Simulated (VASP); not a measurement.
# MnSO4 (P1) in VASP: single point with PBEsol+U

Aim: the single point of MnSO4 with PBEsol+U.

Everything below comes from runs of VASP 6.6.1. Logs are shortened: lines on timing, memory, paths and dates and some standing lists are left out, and cuts for length are marked.

## (1) The cell of the first run

The typed cell holds 48 atoms: a = 10.622 Å, b = 8.647 Å, c = 9.686 Å, α = 70.56°, β = 50.14°, γ = 59.30°.

## (2) Single point, PBEsol+U, collinear spin, antiferromagnetic start

File INCAR:

```
PREC = Accurate
ENCUT = 520
EDIFF = 1E-7
ISMEAR = -1
SIGMA = 0.01
LREAL = Auto
LASPH = True
NELM = 150
ALGO = Normal
ISIF = 2
LWAVE = False
LCHARG = False
ISPIN = 2
MAGMOM = 5 5 5 5 -5 -5 -5 -5 0 0 0 0 0 0 0 0 0 0 0 0 0 0 0 0 0 0 0 0 0 0 0 0 0 0 0 0 0 0 0 0 0 0 0 0 0 0 0 0
LORBIT = 11
NUPDOWN = 0.0
LMAXMIX = 4
LDAU = True
LDAUTYPE = 2
LDAUL = 2 -1 -1
LDAUU = 4 0 0
LDAUJ = 0 0 0
LDAUPRINT = 1
GGA = PS
NBANDS = 206
```

File KPOINTS:

```
Automatic mesh
0
Gamma
  1 1 1
```

File POSCAR:

```
MnSO4
1.0
    0.0000000000      8.1201231861      6.8478951580
    5.2798431181     -0.0000001421      6.8478953272
    5.2798431181      8.1201233282     -0.0000001692
Mn S O
8 8 32
Direct
   -0.0009587072     -0.0004544356      0.0010361532
   -0.0006720510     -0.0003521979      0.5009123429
    0.4996281861      0.4993379218      0.0006850341
    0.4987421255      0.4995200710      0.5007932018
    0.2494931617      0.2494766383      0.2504913771
    0.2491116714      0.2493646941      0.7513350056
    0.7489716037      0.7493292915      0.2511188805
    0.7495524192      0.7495863076      0.7503894067
    0.0505746242      0.6985818668      0.3015090846
    0.0497762769      0.6988693783      0.8024909027
    0.5498093338      0.1983070481      0.3024326007
    0.5502032757      0.1984218005      0.8019548242
    0.4477310515      0.8007202232      0.1999991865
    0.4482476852      0.8003993212      0.6998208855
    0.9477661234      0.3006634132      0.2002495600
    0.9483899923      0.3011116057      0.6997927619
    0.0090654066      0.2394633138      0.0300889060
    0.0104487747      0.2389210369      0.5297001249
    0.5099839920      0.7388560484      0.0296538508
    0.5089863742      0.7392166398      0.5299488494
    0.4888238065      0.2592952876      0.4725621561
    0.4895152072      0.2595920484      0.9718436312
    0.9893174504      0.7598863425      0.4716203452
    0.9892530086      0.7592809536      0.9726406806
    0.2205940257      0.5283481070      0.2401920425
    0.2199286902      0.5287089213      0.7403295601
    0.7199787509      0.0282285281      0.2406798411
    0.7204581623      0.0284017385      0.7401419041
    0.2777077679      0.9709167296      0.2605570589
    0.2781175648      0.9706013562      0.7615013780
    0.7775970382      0.4707893576      0.2616385715
    0.7782235428      0.4711300368      0.7603584433
    0.0869172167      0.3414112272      0.1596448206
    0.0870613653      0.3424057336      0.6595819897
    0.5864922496      0.8415907705      0.1600963429
    0.5877223831      0.8410170788      0.6586721099
    0.0914257151      0.8377416650      0.1622365307
    0.0899366663      0.8386615333      0.6638516999
    0.5902376794      0.3378084768      0.1634849916
    0.5903477436      0.3377626592      0.6627864665
    0.4103898841      0.1578090559      0.3433400130
    0.4106750735      0.1576338094      0.8434463818
    0.9111804145      0.6581778634      0.3422747657
    0.9100376106      0.6588187156      0.8435575977
    0.4063887982      0.6618644184      0.3395442708
    0.4078232479      0.6611203306      0.8390219872
    0.9070945964      0.1614302802      0.3394452426
    0.9073205602      0.1623398239      0.8394729470
```

Potentials or basis: VASP PAW PBE potentials, release 64 (Mn_pv, S, O).

On the command line:

```
cat potpaw_PBE.64/Mn_pv/POTCAR potpaw_PBE.64/S/POTCAR potpaw_PBE.64/O/POTCAR > POTCAR
mpirun -np 1 vasp_gam > vasp.out
```

OUTCAR:

```text
PREC = Accurate
   ENCUT = 520
   EDIFF = 1E-7
   ISMEAR = -1
   LREAL = Auto
   LASPH = True
   NELM = 150
   ISIF = 2
   ISPIN = 2
   LORBIT = 11
   NUPDOWN = 0.0
   GGA = PS

 ion  position               nearest neighbor table
   1  0.999  1.000  0.001-  37 2.11  48 2.11  24 2.25  30 2.25  17 2.25  27 2.25
   2  0.999  1.000  0.501-  47 2.11  38 2.11  29 2.24  28 2.24  23 2.25  18 2.25
   3  0.500  0.499  0.001-  46 2.11  39 2.11  22 2.24  19 2.24  25 2.25  32 2.25
   4  0.499  0.500  0.501-  45 2.11  40 2.11  26 2.24  31 2.24  21 2.24  20 2.25
   5  0.249  0.249  0.250-  33 2.11  41 2.11  18 2.24  25 2.25  22 2.25  29 2.25
   6  0.249  0.249  0.751-  34 2.11  42 2.11  30 2.24  21 2.24  17 2.25  26 2.25
   7  0.749  0.749  0.251-  35 2.11  43 2.11  31 2.24  27 2.25  24 2.25  20 2.25
   8  0.750  0.750  0.750-  44 2.11  36 2.11  32 2.24  28 2.24  23 2.25  19 2.25
   9  0.051  0.699  0.302-  43 1.47  37 1.47  25 1.51  23 1.51
  10  0.050  0.699  0.802-  44 1.47  38 1.47  26 1.51  24 1.51
  11  0.550  0.198  0.302-  41 1.47  39 1.47  27 1.51  21 1.51
  12  0.550  0.198  0.802-  40 1.47  42 1.47  28 1.51  22 1.51
  13  0.448  0.801  0.200-  35 1.47  45 1.47  19 1.51  29 1.51
  14  0.448  0.800  0.700-  46 1.47  36 1.47  20 1.51  30 1.51
  15  0.948  0.301  0.200-  47 1.47  33 1.47  17 1.51  31 1.51
  16  0.948  0.301  0.700-  48 1.47  34 1.47  18 1.51  32 1.51
  17  0.009  0.239  0.030-  15 1.51   6 2.25   1 2.25
[... 17 lines left out ...]
  35  0.586  0.842  0.160-  13 1.47   7 2.11
  36  0.588  0.841  0.659-  14 1.47   8 2.11
  37  0.091  0.838  0.162-   9 1.47   1 2.11
  38  0.090  0.839  0.664-  10 1.47   2 2.11
[... 8 lines left out ...]
  47  0.907  0.161  0.339-  15 1.47   2 2.11
  48  0.907  0.162  0.839-  16 1.47   1 2.11

  LATTYP: Found a face centered orthorhombic cell.
 ALAT       =    10.5596862362
 B/A-ratio  =     1.2969884093
 C/A-ratio  =     1.5379478417

  Lattice vectors:

 A1 = (   0.0000000000,   8.1201234703,  -6.8478954964)
 A2 = (   5.2798431181,   8.1201233282,  -0.0000001692)
 A3 = (   5.2798431181,   0.0000001421,  -6.8478953272)

Analysis of symmetry for initial positions (statically):
=====================================================================
 Subroutine PRICEL returns:
 Original cell was already a primitive cell.

 Routine SETGRP: Setting up the symmetry group for a
 face centered orthorhombic supercell.

 Subroutine GETGRP returns: Found  1 space group operations
 (whereof  1 operations were pure point group operations)
 out of a pool of  8 trial point group operations.

The static configuration has the point symmetry C_1 .

Analysis of symmetry for dynamics (positions and initial velocities):
=====================================================================
 Subroutine PRICEL returns:
 Original cell was already a primitive cell.

 Routine SETGRP: Setting up the symmetry group for a
 face centered orthorhombic supercell.

 Subroutine GETGRP returns: Found  1 space group operations
 (whereof  1 operations were pure point group operations)
 out of a pool of  8 trial point group operations.

The dynamic configuration has the point symmetry C_1 .

Analysis of structural, dynamic, and magnetic symmetry:
=====================================================================
 Subroutine PRICEL returns:
 Original cell was already a primitive cell.

 Routine SETGRP: Setting up the symmetry group for a
 face centered orthorhombic supercell.

 Subroutine GETGRP returns: Found  1 space group operations
 (whereof  1 operations were pure point group operations)
 out of a pool of  8 trial point group operations.

The overall configuration has the point symmetry C_1 .

 Subroutine INISYM returns: Found  1 space group operations
 (whereof  1 operations are pure point group operations),
 and found     1 'primitive' translations

[... 186 lines left out ...]
   LORBIT       =     11    0 simple, 1 ext, 2 COOP (PROOUT), +10 PAW based schemes
 LDA+U is selected, type is set to LDAUTYPE =  2
   angular momentum for each species LDAUL =     2   -1   -1
   U (eV)           for each species LDAUU =   4.0  0.0  0.0
   J (eV)           for each species LDAUJ =   0.0  0.0  0.0
   GGA     = PS    functional components
   LHFCALC =     F    Hartree Fock is set to
   AEXX    =    0.0000 exact exchange contribution
   IVDW    =     0    specifies the selected vdW correction
   LEPSILON=     F    determine dielectric tensor
   LRPA    =     F    only Hartree local field effects (RPA)
 spin polarized calculation
  energy-cutoff  :      520.00
  volume of cell :      587.18
 maximum number of plane-waves:      7875
 NGX is ok and might be reduce to    80
   NGX = 39   NGY = 33   NGZ = 35

 number of electron     344.0000000 magnetization      -0.0000000

atom =   1  type =  1  l = 2

 onsite density matrix

spin component  1
[... 248 lines left out ...]
  o =  0.0082  v = -0.0031 -0.1416 -0.9012 -0.0005  0.4096  0.0000  0.0000  0.0000  0.0000  0.0000      0.0000  0.0000  0.0000  0.0000  0.0000  0.0000  0.0000  0.0000  0.0000  0.0000
  o =  0.0137  v =  0.0247 -0.8627 -0.0904  0.0072 -0.4969  0.0000  0.0000  0.0000  0.0000  0.0000      0.0000  0.0000  0.0000  0.0000  0.0000  0.0000  0.0000  0.0000  0.0000  0.0000
  o =  0.0156  v = -0.9719 -0.0203 -0.0007 -0.2341 -0.0163  0.0000  0.0000  0.0000  0.0000  0.0000      0.0000  0.0000  0.0000  0.0000  0.0000  0.0000  0.0000  0.0000  0.0000  0.0000
  o =  0.0524  v = -0.2342  0.0043 -0.0025  0.9722 -0.0046  0.0000  0.0000  0.0000  0.0000  0.0000      0.0000  0.0000  0.0000  0.0000  0.0000  0.0000  0.0000  0.0000  0.0000  0.0000
  o =  0.0710  v =  0.0044  0.4851 -0.4239 -0.0058 -0.7649  0.0000  0.0000  0.0000  0.0000  0.0000      0.0000  0.0000  0.0000  0.0000  0.0000  0.0000  0.0000  0.0000  0.0000  0.0000
  o =  0.9374  v =  0.0000  0.0000  0.0000  0.0000  0.0000  0.0019  0.4192  0.8584  0.0004 -0.2955      0.0000  0.0000  0.0000  0.0000  0.0000  0.0000  0.0000  0.0000  0.0000  0.0000
  o =  0.9440  v =  0.0000  0.0000  0.0000  0.0000  0.0000  0.0192 -0.7985  0.1938  0.0054 -0.5696      0.0000  0.0000  0.0000  0.0000  0.0000  0.0000  0.0000  0.0000  0.0000  0.0000
  o =  0.9454  v =  0.0000  0.0000  0.0000  0.0000  0.0000 -0.9774 -0.0141  0.0044 -0.2103 -0.0137      0.0000  0.0000  0.0000  0.0000  0.0000  0.0000  0.0000  0.0000  0.0000  0.0000
  o =  0.9734  v =  0.0000  0.0000  0.0000  0.0000  0.0000 -0.2103  0.0073 -0.0073  0.9775 -0.0105      0.0000  0.0000  0.0000  0.0000  0.0000  0.0000  0.0000  0.0000  0.0000  0.0000
  o =  0.9791  v =  0.0000  0.0000  0.0000  0.0000  0.0000 -0.0053 -0.4318  0.4748  0.0139  0.7668      0.0000  0.0000  0.0000  0.0000  0.0000  0.0000  0.0000  0.0000  0.0000  0.0000

 number of electron     343.9999943 magnetization       0.0000000

 Free energy of the ion-electron system (eV)
  ---------------------------------------------------
  ext. energy  EPLUGINS =         0.00000000
  ---------------------------------------------------
  free energy    TOTEN  =      -342.39315758 eV

  energy without entropy =     -342.39315758  energy(sigma->0) =     -342.39315758

 E-fermi :   2.7259     XC(G=0): -10.0948

 val. band max:        2.3222288007   @ k =   0.0000   0.0000   0.0000
 cond. band min:       6.7153561301   @ k =   0.0000   0.0000   0.0000
 fundamental gap:      4.3931273295
 Fermi energy:         2.7258724719

 spin component 1

 k-point     1 :       0.0000    0.0000    0.0000
  band No.  band energies     occupation
      1     -46.0922      1.00000
      2     -46.0915      1.00000
      3     -46.0907      1.00000
      4     -46.0889      1.00000
      5     -46.0849      1.00000
      6     -46.0840      1.00000
[... 176 lines left out ...]
    183       7.8585      0.00000
    184       7.8589      0.00000
 Fermi energy:         2.7258724719

 spin component 2

 k-point     1 :       0.0000    0.0000    0.0000
  band No.  band energies     occupation
      1     -46.0914      1.00000
      2     -46.0908      1.00000
      3     -46.0896      1.00000
      4     -46.0875      1.00000
      5     -46.0848      1.00000
      6     -46.0835      1.00000
[... 176 lines left out ...]
    183       7.8576      0.00000
    184       7.8580      0.00000
 [bands above 184 left out]

------------------------ aborting loop because EDIFF is reached ----------------------------------------

  FORCE on cell =-STRESS in cart. coord.  units (eV):
  Direction    XX          YY          ZZ          XY          YZ          ZX
  --------------------------------------------------------------------------------------
  -------------------------------------------------------------------------------------
  Total       -3.0018026     -4.6425838     -6.4811613     -0.0173667      0.0118773     -0.0025523
  in kB       -8.1907176    -12.6677528    -17.6844949     -0.0473867      0.0324085     -0.0069643
  external PRESSURE =     -12.8476551 kB  Pullay stress =       0.0000000 kB

 VOLUME and BASIS-vectors are now :
 -----------------------------------------------------------------------------
  energy-cutoff  :      520.00
  volume of cell :      587.18
      direct lattice vectors                 reciprocal lattice vectors
     0.000000000  8.120123186  6.847895158    -0.094699783  0.061575421  0.073015136
     5.279843118 -0.000000142  6.847895327     0.094699783 -0.061575418  0.073015133
     5.279843118  8.120123328 -0.000000169     0.094699783  0.061575418 -0.073015133

 POSITION                                       TOTAL-FORCE (eV/Angst)
 -----------------------------------------------------------------------------------
      5.28291      8.12075     13.68611         0.000895      0.001997      0.001386
      7.92272     12.18214     13.68878        -0.003316      0.000658     -0.000570
      2.64004      4.06260      6.84082         0.003128      0.001929      0.000751
      5.28150      8.11635      6.83599         0.004759      0.003664      0.002843
      2.63975      4.05994      3.41689         0.001935      0.000933     -0.000685
      5.28354      8.12375      3.41351         0.000775      0.000760     -0.000115
[... 40 lines left out ...]
      2.64454     10.12206      7.31715        -0.001841     -0.024520      0.135912
      5.28941     14.18418      7.32492        -0.003505     -0.025213      0.132762
 -----------------------------------------------------------------------------------
    total drift:                                0.004302     -0.028658      0.008217

  FREE ENERGIE OF THE ION-ELECTRON SYSTEM (eV)
  ---------------------------------------------------
  free  energy   TOTEN  =      -342.3931575772 eV

  energy  without entropy=     -342.3931575772  energy(sigma->0) =     -342.39315758

 total charge

# of ion       s       p       d       tot
------------------------------------------
    1        0.165   6.147   4.922  11.234
    2        0.165   6.147   4.922  11.234
    3        0.165   6.147   4.922  11.234
    4        0.165   6.147   4.922  11.234
    5        0.165   6.147   4.922  11.234
    6        0.165   6.147   4.922  11.234
[... 40 lines left out ...]
   47        1.575   3.586   0.000   5.161
   48        1.575   3.586   0.000   5.161
--------------------------------------------------
tot         61.345 181.813  39.377 282.535

 magnetization (x)

# of ion       s       p       d       tot
------------------------------------------
    1        0.022   0.020   4.609   4.650
    2        0.022   0.020   4.609   4.650
    3        0.022   0.020   4.609   4.650
    4        0.022   0.020   4.609   4.650
    5       -0.022  -0.020  -4.609  -4.650
    6       -0.022  -0.020  -4.609  -4.650
[... 40 lines left out ...]
   47        0.003   0.004   0.000   0.007
   48        0.003   0.004   0.000   0.007
--------------------------------------------------
tot          0.000  -0.000   0.000  -0.000
```

Wall time 12 min (1 thread of Intel Xeon Platinum 8259CL at 2.50GHz (Skylake/Cascade Lake), shared host); peak memory 1 GiB.

What came out:

```yaml
Free_energy: -342.3932 eV
Pressure: -1.3 GPa
Largest_force: 0.144 eV/Å
Net_moment: 0.00 μB per cell
Site_moments: Mn +4.65, -4.65 (each value once); S -0.00, +0.00 (each value once); O -0.00, +0.00, -0.01, +0.01 (each value once) μB
Valence_electrons_inside_the_program's_atomic_spheres: Mn 11.23; S 3.49; O 5.14, 5.16 (each value once)
```

Forces in eV/Å, atoms in the order of the input:
```
Mn   0.001  0.002  0.001
Mn  -0.003  0.001 -0.001
Mn   0.003  0.002  0.001
Mn   0.005  0.004  0.003
Mn   0.002  0.001 -0.001
Mn   0.001  0.001  0.000
Mn   0.005  0.004  0.003
Mn   0.002 -0.002 -0.004
S    0.004 -0.055  0.001
S    0.002 -0.057  0.000
S    0.005 -0.055  0.006
S    0.003 -0.054  0.001
S   -0.005  0.051  0.005
S    0.007  0.056  0.001
S   -0.004  0.055  0.004
S   -0.004  0.050 -0.004
O    0.004  0.048 -0.002
O    0.010  0.039 -0.003
O    0.010  0.041 -0.003
O    0.006  0.049  0.007
O   -0.009 -0.048  0.004
O   -0.007 -0.048 -0.004
O   -0.002 -0.037  0.000
O   -0.008 -0.057  0.001
O    0.009 -0.045  0.000
O    0.010 -0.042 -0.001
O    0.008 -0.042  0.006
O    0.012 -0.045  0.001
O   -0.008  0.053  0.000
O   -0.007  0.041 -0.004
O   -0.012  0.044  0.000
O   -0.005  0.052 -0.006
O    0.003 -0.028 -0.135
O   -0.007 -0.025 -0.142
O   -0.002 -0.024 -0.132
O    0.007 -0.027 -0.138
O    0.008  0.028 -0.138
O   -0.012  0.024 -0.129
O   -0.003  0.026 -0.134
O    0.003  0.027 -0.133
O   -0.002  0.022  0.134
O   -0.005  0.021  0.131
O   -0.005  0.026  0.129
O   -0.009  0.025  0.129
O   -0.004 -0.022  0.140
O    0.000 -0.029  0.135
O   -0.002 -0.025  0.136
O   -0.004 -0.025  0.133
```

Stress tensor (GPa, compression positive):
```
-0.82  0.00  0.00
 0.00 -1.27  0.00
 0.00  0.00 -1.77
```

Eigenvalues of the final occupation matrices:
```tsv
site	spin	trace	eigenvalues
site 1 d	1	4.78	0.94 0.94 0.95 0.97 0.98
site 1 d	2	0.16	0.01 0.01 0.02 0.05 0.07
site 2 d	1	4.78	0.94 0.94 0.95 0.97 0.98
site 2 d	2	0.16	0.01 0.01 0.02 0.05 0.07
site 3 d	1	4.78	0.94 0.94 0.95 0.97 0.98
site 3 d	2	0.16	0.01 0.01 0.02 0.05 0.07
site 4 d	1	4.78	0.94 0.94 0.95 0.97 0.98
site 4 d	2	0.16	0.01 0.01 0.02 0.05 0.07
site 5 d	1	0.16	0.01 0.01 0.02 0.05 0.07
site 5 d	2	4.78	0.94 0.94 0.95 0.97 0.98
site 6 d	1	0.16	0.01 0.01 0.02 0.05 0.07
site 6 d	2	4.78	0.94 0.94 0.95 0.97 0.98
```

Caveat: the k points lie up to 0.85 Å⁻¹ apart, too coarse for converged energies, forces and pressures; the PAW data sets were made with another functional, which shifts forces and pressure a little; the total moment is fixed, so each spin has its own Fermi level. The state reached can hang on the start; a lower one may exist.
